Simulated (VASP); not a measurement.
EuO, 2 atoms in the cell. It takes space group Fm-3m (No. 225, cubic). The conventional cell has a = 5.144 Å, b = 5.144 Å, c = 5.144 Å, α = 90.00°, β = 90.00°, γ = 90.00°. Eu (site symmetry m-3m) has 6 O at 2.57 Å within 3.4 Å. Within 3.4 Å of O (site symmetry m-3m) lie 6 Eu at 2.57 Å. 

```yaml
Program: VASP 6.6.1
Task: single point
Functional: PBEsol
Potentials_or_basis: VASP PAW PBE potentials, release 64 (Eu, O)
Cutoff: 520 eV
k_mesh: 8 × 8 × 8
Occupations: gaussian, width 0.02 eV
Spin: collinear spin, ferromagnetic start
Starting_moments: "[7.0, 0.0] μB"
Dipole_correction: no
Further_INCAR_settings: ALGO = Normal; EDIFF = 1e-06; NBANDS = 22
```

Potentials or basis: VASP PAW PBE potentials, release 64 (Eu, O).

Command:

```console
$ cat potpaw_PBE.64/Eu/POTCAR potpaw_PBE.64/O/POTCAR > POTCAR
$ mpirun -np 1 vasp_std > vasp.out
```

Hardware: 1 thread of Intel Xeon 8259CL, on a shared host.

How long does it take, and how much memory?

Run time: 110 s on 1 thread of Intel Xeon 8259CL, with other jobs on the host, peak memory 0.2 GiB. Counts: scf iterations 17, k points 29.
